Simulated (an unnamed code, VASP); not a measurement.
## Li2O in two plane-wave programs

Aim: how closely do two programs agree when they are given the same cell, functional and k mesh? The cell comes out of the VASP series on this material, whose earlier steps may have relaxed, scaled or displaced it; both programs get it as it stands.

Method: plane waves, with VASP 6.6.1 beside it; relaxation of cell and atoms at PBE and relaxation of cell and atoms at r2SCAN with rVV10, in the unnamed code.

## 1. The starting structure

The structure is cubic, space group Fm-3m (No. 225). Conventional cell: a = 4.616 Å, b = 4.616 Å, c = 4.616 Å, α = 90.00°, β = 90.00°, γ = 90.00°. Nearest to O lie 8 Li at 2.00 Å. Nearest to Li lie 4 O at 2.00 Å. Farther neighbours and most contacts between anions are not listed.

## 2. VASP: relaxation of cell and atoms, PBE

The relaxed volume is the usual yardstick between codes: its relative difference is about their pressure difference at one cell divided by the bulk modulus.

Lines of VASP's logs that name or quote its potential files are left out.

INCAR reads:

```
SYSTEM = Li2O
PREC = Accurate
ENCUT = 650
EDIFF = 1E-06
NELM = 100
ISMEAR = 0
SIGMA = 0.03
LREAL = .FALSE.
ALGO = Normal
GGA = PE
NBANDS = 12
LORBIT = 11
LWAVE = .FALSE.
LCHARG = .FALSE.
KPAR = 4
IBRION = 2
NSW = 50
ISIF = 3
EDIFFG = -0.006
```

POSCAR reads:

```
Li2O
1.0
    0.0000000000      2.3079380774      2.3079380774
    2.3079380774      0.0000000000      2.3079380774
    2.3079380774      2.3079380774      0.0000000000
O Li
1 2
Direct
    0.0000000000      0.0000000000      0.0000000000
    0.7500000000      0.7500000000      0.7500000000
    0.2500000000      0.2500000000      0.2500000000
```

KPOINTS reads:

```
Automatic mesh
0
Gamma
8 8 8
0 0 0
```

The projector-augmented-wave data sets are O and Li_sv (PBE family, release 64).

Started as:

```console
mpirun -np 4 vasp_std
```

Numbers of over 12 decimals in the logs are rounded to 6 here.

What it wrote:

```text
[banner, memory and clock lines left out]
running    4 mpi-ranks, on    1 nodes
 distrk:  each k-point on    1 cores,    4 groups
 distr:  one band on    1 cores,    1 groups

 POSCAR found type information on POSCAR O Li
 POSCAR found :  2 types and       3 ions
 LDA part: xc-table for (Slater+PW92), standard interpolation
 POSCAR, INCAR and KPOINTS ok, starting setup
 FFT: planning ... GRIDC
 FFT: planning ... GRID_SOFT
 FFT: planning ... GRID
 WAVECAR not read
 entering main loop
       N       E                     dE             d eps       ncg     rms          rms(c)
DAV:   1     0.475957224955E+02    0.47596E+02   -0.67493E+03   696   0.125E+03
DAV:   2    -0.105638212391E+02   -0.58160E+02   -0.55665E+02   820   0.252E+02
DAV:   3    -0.160945221228E+02   -0.55307E+01   -0.54874E+01  1316   0.554E+01
DAV:   4    -0.161286156425E+02   -0.34094E-01   -0.34090E-01   824   0.620E+00
DAV:   5    -0.161288585433E+02   -0.24290E-03   -0.24290E-03   944   0.428E-01    0.748E+00
DAV:   6    -0.143883971974E+02    0.17405E+01   -0.87992E+00   724   0.166E+01    0.286E+00
DAV:   7    -0.143545319805E+02    0.33865E-01   -0.20029E-01   804   0.330E+00    0.149E+00
DAV:   8    -0.143538298987E+02    0.70208E-03   -0.65186E-02   840   0.271E+00    0.410E-01
DAV:   9    -0.143521154390E+02    0.17145E-02   -0.60806E-03   820   0.685E-01    0.119E-01
DAV:  10    -0.143525734228E+02   -0.45798E-03   -0.93092E-04   760   0.225E-01    0.462E-02
DAV:  11    -0.143525593081E+02    0.14115E-04   -0.35739E-05   936   0.671E-02    0.119E-02
DAV:  12    -0.143525620381E+02   -0.27300E-05   -0.64057E-06   820   0.240E-02    0.556E-03
DAV:  13    -0.143525617152E+02    0.32290E-06   -0.18272E-06   768   0.124E-02
   1 F= -.14352562E+02 E0= -.14352562E+02  d E =-.143526E+02
 curvature:   0.00 expect dE= 0.000E+00 dE for cont linesearch  0.000E+00
 trial: gam= 0.00000 g(F)=  0.153E-47 g(S)=  0.613E-06 ort = 0.000E+00 (trialstep = 0.100E+01)
 search vector abs. value=  0.613E-06
 reached required accuracy - stopping structural energy minimisation
```

Hardware: 4 MPI ranks of Intel Xeon Platinum 8259CL at 2.50GHz (Skylake/Cascade Lake), shared host.

OUTCAR, selected parts (step 2):

```text
ion  position               nearest neighbor table
   1  0.000  0.000  0.000-   2 2.00   3 2.00   2 2.00   2 2.00   2 2.00   3 2.00   3 2.00   3 2.00

  LATTYP: Found a face centered cubic cell.
 ALAT       =     4.6158761548

 Subroutine GETGRP returns: Found 48 space group operations
 (whereof 48 operations were pure point group operations)

The static configuration has the point symmetry O_h .

 Found     29 irreducible k-points:

   k-points           NKPTS =     29   k-points in BZ     NKDIM =     29   number of bands    NBANDS=     12

   dimension x,y,z NGX =    28 NGY =   28 NGZ =   28
   dimension x,y,z NGXF=    56 NGYF=   56 NGZF=   56

   ENCUT  =  650.0 eV  47.77 Ry    6.91 a.u.   6.79  6.79  6.79*2*pi/ulx,y,z

   NELECT =      12.0000    total number of electrons

 k-points in reciprocal lattice and weights: Automatic mesh
   0.00000000  0.00000000  0.00000000       0.002
   0.12500000  0.00000000  0.00000000       0.016
   0.25000000  0.00000000  0.00000000       0.016
   0.37500000  0.00000000  0.00000000       0.016
   0.50000000  0.00000000  0.00000000       0.008
   0.12500000  0.12500000  0.00000000       0.012
   0.25000000  0.12500000  0.00000000       0.047
   0.37500000  0.12500000  0.00000000       0.047
   0.50000000  0.12500000  0.00000000       0.047
[...]
-0.37500000  0.50000000  0.12500000       0.023
  -0.25000000  0.50000000  0.25000000       0.012

 average (electrostatic) potential at core
       1 -71.0086       2 -60.5420       3 -60.5420

 E-fermi :   1.5809

 k-point     1 :       0.0000    0.0000    0.0000
  band No.  band energies     occupation
    ...
      2     -41.3021      2.00000
      3     -14.1031      2.00000
      4       1.3492      2.00000
      5       1.3492      2.00000
      6       1.3492      2.00000
      7       6.6413      0.00000
      8      13.2980      0.00000
      9      13.2980      0.00000
     10      13.2980      0.00000
     11      20.3722      0.00000
    ...

 k-point     2 :       0.1250    0.0000    0.0000
  band No.  band energies     occupation
    ...
      2     -41.3127      2.00000
      3     -14.0730      2.00000
      4       0.8379      2.00000
      5       1.2773      2.00000
      6       1.2773      2.00000
      7       7.0579      0.00000
      8      13.3176      0.00000
      9      13.5137      0.00000
     10      13.5137      0.00000
     11      19.0199      0.00000
    ...

 k-point     3 :       0.2500    0.0000    0.0000
  band No.  band energies     occupation
    ...
      2     -41.3443      2.00000
      3     -13.9961      2.00000
      4      -0.2049      2.00000
      5       1.1135      2.00000
      6       1.1135      2.00000
      7       8.0559      0.00000
      8      13.0945      0.00000
      9      13.7723      0.00000
     10      13.7723      0.00000
     11      18.1653      0.00000
    ...

  Total        0.0035643      0.0035643      0.0035643      0.0000000      0.0000000     -0.0000000
  in kB        0.2322661      0.2322661      0.2322661      0.0000000      0.0000000     -0.0000000
  external PRESSURE =       0.2322661 kB  Pullay stress =       0.0000000 kB

  energy-cutoff  :      650.00
  volume of cell :       24.59
      direct lattice vectors                 reciprocal lattice vectors
     0.000000000  2.307938077  2.307938077    -0.216643594  0.216643594  0.216643594
     2.307938077  0.000000000  2.307938077     0.216643594 -0.216643594  0.216643594
     2.307938077  2.307938077  0.000000000     0.216643594  0.216643594 -0.216643594

 POSITION                                       TOTAL-FORCE (eV/Angst)
 -----------------------------------------------------------------------------------
      0.00000      0.00000      0.00000         0.000000     -0.000000     -0.000000
      3.46191      3.46191      3.46191         0.000000      0.000000      0.000000
      1.15397      1.15397      1.15397        -0.000000     -0.000000     -0.000000
 -----------------------------------------------------------------------------------
    total drift:                                0.000000      0.000000      0.000000

  FREE ENERGIE OF THE ION-ELECTRON SYSTEM (eV)
  ---------------------------------------------------
  free  energy   TOTEN  =       -14.3525617152 eV

  energy  without entropy=      -14.3525617152  energy(sigma->0) =      -14.35256172

 reached required accuracy - stopping structural energy minimisation

 total charge
# of ion       s       p       d       tot
------------------------------------------
    1        1.530   3.503   0.000   5.033
    2        2.036   0.083   0.000   2.119
    3        2.036   0.083   0.000   2.119
--------------------------------------------------
tot          5.602   3.668   0.000   9.271

[... 3 further parts left out ...]
```

## 3. The unnamed code: relaxation of cell and atoms, PBE

The unnamed code runs on its default PAW (the set named soft_2) files.

The same cell, functional, mesh and smearing now go to the unnamed code, which takes its cutoff from its data sets.

input.yaml reads:

```yaml
crystal:
  lattice:
    - [0.0, 2.3079380774, 2.3079380774]
    - [2.3079380774, 0.0, 2.3079380774]
    - [2.3079380774, 2.3079380774, 0.0]
  atoms:
    - { symbol: O, position: [0.0, 0.0, 0.0] }
    - { symbol: Li, position: [0.75, 0.75, 0.75] }
    - { symbol: Li, position: [0.25, 0.25, 0.25] }
hamiltonian:
  xc: pbe
  pseudopotentials: { kind: paw }
kpoints:
  mp_grid: { grid: [8, 8, 8] }
scf:
  occupations: { method: gaussian, width: 0.03 }
relax:
  f_tol: 0.01
  max_steps: 60
  cell: { stress_tol: 0.05 }
output:
  forces: true
  stress: true
```

Started as:

```console
dft run input.yaml --threads 4 --pin off --max-ram 9216MiB --backend cpu --events-out ev --progress --plain --runs-dir out
```

What it wrote:

```text
Engine: dft, aarch64-unknown-linux-gnu
Pseudopotentials: kind: paw
Pseudopotential: O, paw, valence charge 6, recommended cutoff 420 eV (normal), O.paw
Pseudopotential: Li, paw, valence charge 3, recommended cutoff 420 eV (normal), Li.paw
Functional definition: PBE
  parameter kappa = 0.804
  parameter beta = 0.066725
  exchange = pbe_x(kappa = kappa, mu = beta*pi^2/3)
  correlation = pbe_c(beta = beta)
Crystal: 3 atoms, lattice volume = 24.587 Å³
Basis set: ecut = 420 eV, 531 PW (Γ), exchange–correlation on 48×48×48 points (8 copies of the dense FFT grid, shifted against one another)
Bands: 10, of which v1, the nominal top of the filled ones, is band 6 counted from 1 (5 counted from 0)
Symmetry: 48 space group operations
Space group: Fm-3m (ITA 225), of the structure as read, at distance tolerance 2.9e-5 Å
k-points: 29 of 512
Non-local potential: O, projectors of the file, l = 0: 2, l = 1: 2, l = 2: 1
Non-local potential: Li, projectors of the file, l = 0: 3, l = 1: 2, l = 2: 1
PAW form: soft (Blöchl's): semilocal exchange-correlation on the pseudo side does not see the compensation charge
PAW one-centre angular grid: O, 110 points (default); XC on 64 Gauss nodes
PAW one-centre angular grid: Li, 110 points (default); XC on 64 Gauss nodes
Initial density: superposition of atomic densities (neutral atoms: chi_scale 0, normalization atom), corrected by the library's trained network
Initial wavefunctions: pseudopotential atomic-orbital guess
Functional: x = pbe(κ = 0.804, μ = 0.219515), c = pbe(β = 0.066725)
SCF iter   1: F=—  HF=-979.862507 eV  |F-HF|=—  |Δ(HF+E_count)|=         —  Δρ=5.00e-4  dr2=1.05e-5  ethr=1.77e-3  ⟨swp⟩=5.6  Hψ=1647  notcnv=0
preconditioner: auto → none  [insulator: Δε(μ)=4.993 eV  Ē_g=15.939 eV  σ=0.030 eV  W_gap=1.00  n_scr=8 (ndim 8)  ℏωp=21.2 eV  f_vac=0.000  D(μ)=0.00/eV (n_scr^D=0)  ε∞_Penn≈2.8]
SCF iter   2: F=—  HF=-979.862483 eV  |F-HF|=—  |Δ(HF+E_count)|=   2.40e-5  Δρ=5.86e-4  dr2=6.57e-5  ethr=8.76e-8  ⟨swp⟩=2.3  Hψ=687  notcnv=0
SCF iter   3: F=—  HF=-979.862488 eV  |F-HF|=—  |Δ(HF+E_count)|=   5.35e-6  Δρ=2.64e-4  dr2=1.32e-5  ethr=8.76e-8  ⟨swp⟩=2.0  Hψ=406  notcnv=0
SCF iter   4: F=—  HF=-979.862495 eV  |F-HF|=—  |Δ(HF+E_count)|=   7.09e-6  Δρ=4.07e-5  dr2=1.89e-7  ethr=8.76e-8  ⟨swp⟩=2.0  Hψ=406  notcnv=0
iter 5 did not close the SCF: its close was put off for the readings that it lacked (scf_convergence_deferred on its scf_iter line)
SCF iter   5: F=-979.862495 eV  HF=-979.862495 eV  |F-HF|=1.57e-8  |Δ(HF+E_count)|=   2.28e-8  Δρ=1.07e-5  dr2=2.08e-8  ethr=1.57e-9  ⟨swp⟩=1.9  Hψ=343  notcnv=0
SCF iter   6: F=-979.862495 eV  HF=-979.862495 eV  |F-HF|=1.62e-9  |Δ(HF+E_count)|=   3.73e-9  Δρ=3.23e-6  dr2=2.07e-9  ethr=1.74e-10  ⟨swp⟩=2.0  Hψ=819  notcnv=0
SCF 1 converged in 6 iterations: F = -979.862495 eV  dr2 = 2.07e-9
  greatest PAW one-centre occupation: 1.000 electrons in one spin orbital (limit 2), on the Li atom at site 2 (counted from 0), in its partial waves of l = 0
relax step   1: F+E_penalty+E_count = -979.86249543 eV  Δ(F+E_penalty+E_count) = +0.000e0 eV  max|allowed force component| = 2.159e-17 eV/Å  Δτ_max = 0.0000 Å  P = +0.535 GPa  Ω = 24.587 Å³  (6 SCF iters, dr2 threshold 1.00e-7 eV, accepted)
[...]
relax step   2: F+E_penalty+E_count = -979.86248276 eV  Δ(F+E_penalty+E_count) = +1.267e-5 eV  max|allowed force component| = 9.560e-17 eV/Å  Δτ_max = 0.0000 Å  P = +0.354 GPa  Ω = 24.639 Å³  energy of the carried Pulay correction = -1.563e-4 eV  (6 SCF iters, dr2 threshold 3.00e-7 eV, accepted)
[...]
relax step   3: F+E_penalty+E_count = -979.86228883 eV  Δ(F+E_penalty+E_count) = +1.939e-4 eV  max|allowed force component| = 1.357e-16 eV/Å  Δτ_max = 0.0000 Å  P = +0.002 GPa  Ω = 24.740 Å³  energy of the carried Pulay correction = -4.632e-4 eV  (6 SCF iters, dr2 threshold 3.00e-7 eV, accepted)
[...]
relax step   4: F+E_penalty+E_count = -979.86277457 eV  Δ(F+E_penalty+E_count) = -4.857e-4 eV  max|allowed force component| = 1.419e-16 eV/Å  Δτ_max = 0.0000 Å  P = +0.034 GPa  Ω = 24.740 Å³  stress off target by 3.39e-2 GPa  SCF on the basis re-selected at this cell (its energy is not comparable with the rows above)  (6 SCF iters)
basis re-selected at this cell: Δ(F+E_penalty+E_count) = -4.857e-4 eV, ΔP = +0.032 GPa vs the last step (what re-selecting the basis moved, of the pressure what is left beyond the Pulay correction that the steps carried, after the strain that the cell walked since its last selection, with what the two solves' SCF thresholds leave and, on support functions, any second-order correction that the steps lacked; it is no m [...]
SCF converged after 6 iterations
Free energy (F): -979.862775 eV
Harris-Foulkes:  -979.862775 eV  (|F-HF|=2.27e-13)
Internal energy: -979.862775 eV  (E = F + TS)
E sigma→0 (E₀):  -979.862775 eV
Fermi energy:    5.396186 eV
--- Per-component energies (eV) ---
  E_band       = -174.033451
  E_kinetic    = 222.568499
  E_local      = -568.996715  (includes V_loc(G=0)·N_el)
  E_nonlocal   = -18.098398
  E_hartree    = 188.193984
  E_xc         = -97.537858
  E_vxc        = -124.823220  (∫ρ·V_xc dr)
  E_paw        = -200.210598  (= ΣΔE_a)
  E_vpaw       = -61.074202  (= ΣTr[D̂ρ^β])
  E_aug_tail   = 0.002614  (compensation charges beyond the density's cutoff)
  E_ewald      = -505.784302
  E_smearing   = -0.000000  (= −TS)
  E_closure    = -0.000000  (closes the sum)
  Σ components = -979.862775   (vs F -979.862775, Δ=0.00e0)
--- Forces (eV/Å), atoms counted from 1 ---
  atom   1  O     -0.00000000    -0.00000000     0.00000000
  atom   2  Li    -0.00000000    -0.00000000    -0.00000000
  atom   3  Li     0.00000000     0.00000000     0.00000000
  max |Σ_I F_I| component: 5.55e-17 eV/Å
--- Stress (GPa, compression-positive) ---
        0.033930      -0.000000      -0.000000
       -0.000000       0.033930      -0.000000
       -0.000000      -0.000000       0.033930
  P = ⅓ Tr σ = 0.0339 GPa (0.339 kbar)
--- Relaxed structure (3 steps of the walk, 3 accepted, 1 SCFs on fresh bases) ---
  F+E_penalty+E_count = -979.86277457 eV   max|allowed force component| = 1.419e-16 eV/Å   (the final SCF, on the basis selected at the relaxed cell)
  cell:  # Å, volume = 24.7404 Å³
    - [0, 2.312735, 2.312735]
    - [2.312735, 0, 2.312735]
    - [2.312735, 2.312735, 0]
  atoms:
    - { symbol: O, position: [0, 0, 0] }
    - { symbol: Li, position: [0.75, 0.75, 0.75] }
    - { symbol: Li, position: [0.250000, 0.250000, 0.250000] }
```

Wall time 1 s (4 threads of Arm Neoverse V1, shared host); peak memory 0.28 GiB; 2.9 s of CPU time.

## 4. Side by side

Known differences besides the PAW data sets themselves: both relaxations stop at a tolerance, which leaves soft axes loose, and VASP keeps its plane-wave basis; the cutoff is 420 eV in the unnamed code and 650 eV in VASP; VASP leaves aspherical gradient terms in its spheres out (LASPH is not set), the unnamed code keeps them; the unnamed code adds a Pulay correction to the stress that steers its cell, VASP none. Total energies have different zeros and are not compared.

The two programs side by side:

```
                                         quantity  unnamed  VASP  difference
                                      volume (Å³)   24.74  24.59     +0.62 %
edge a after relaxation, in the typed setting (Å)   3.271  3.264     +0.21 %
```

The walks stopped with 0.03 GPa left in the unnamed code and 0.02 GPa in VASP; each walk ends within a tolerance, so the volume difference is uncertain by about these residues over the bulk modulus, most in soft cells.

[end of part 1 of 2]

[Lines on the potential files, build, host, timing and source positions are cut from VASP's logs without a mark.]

[Logs are printed without paths, hosts, clocks, repeated set-up lines and the standing remarks that a program may print on its own settings, such as how far it seeks lower states.]

[Hosts, paths, dates, database ids (printed as entryN), source tags and the programs' standing remarks are cut or masked in the printed files.]
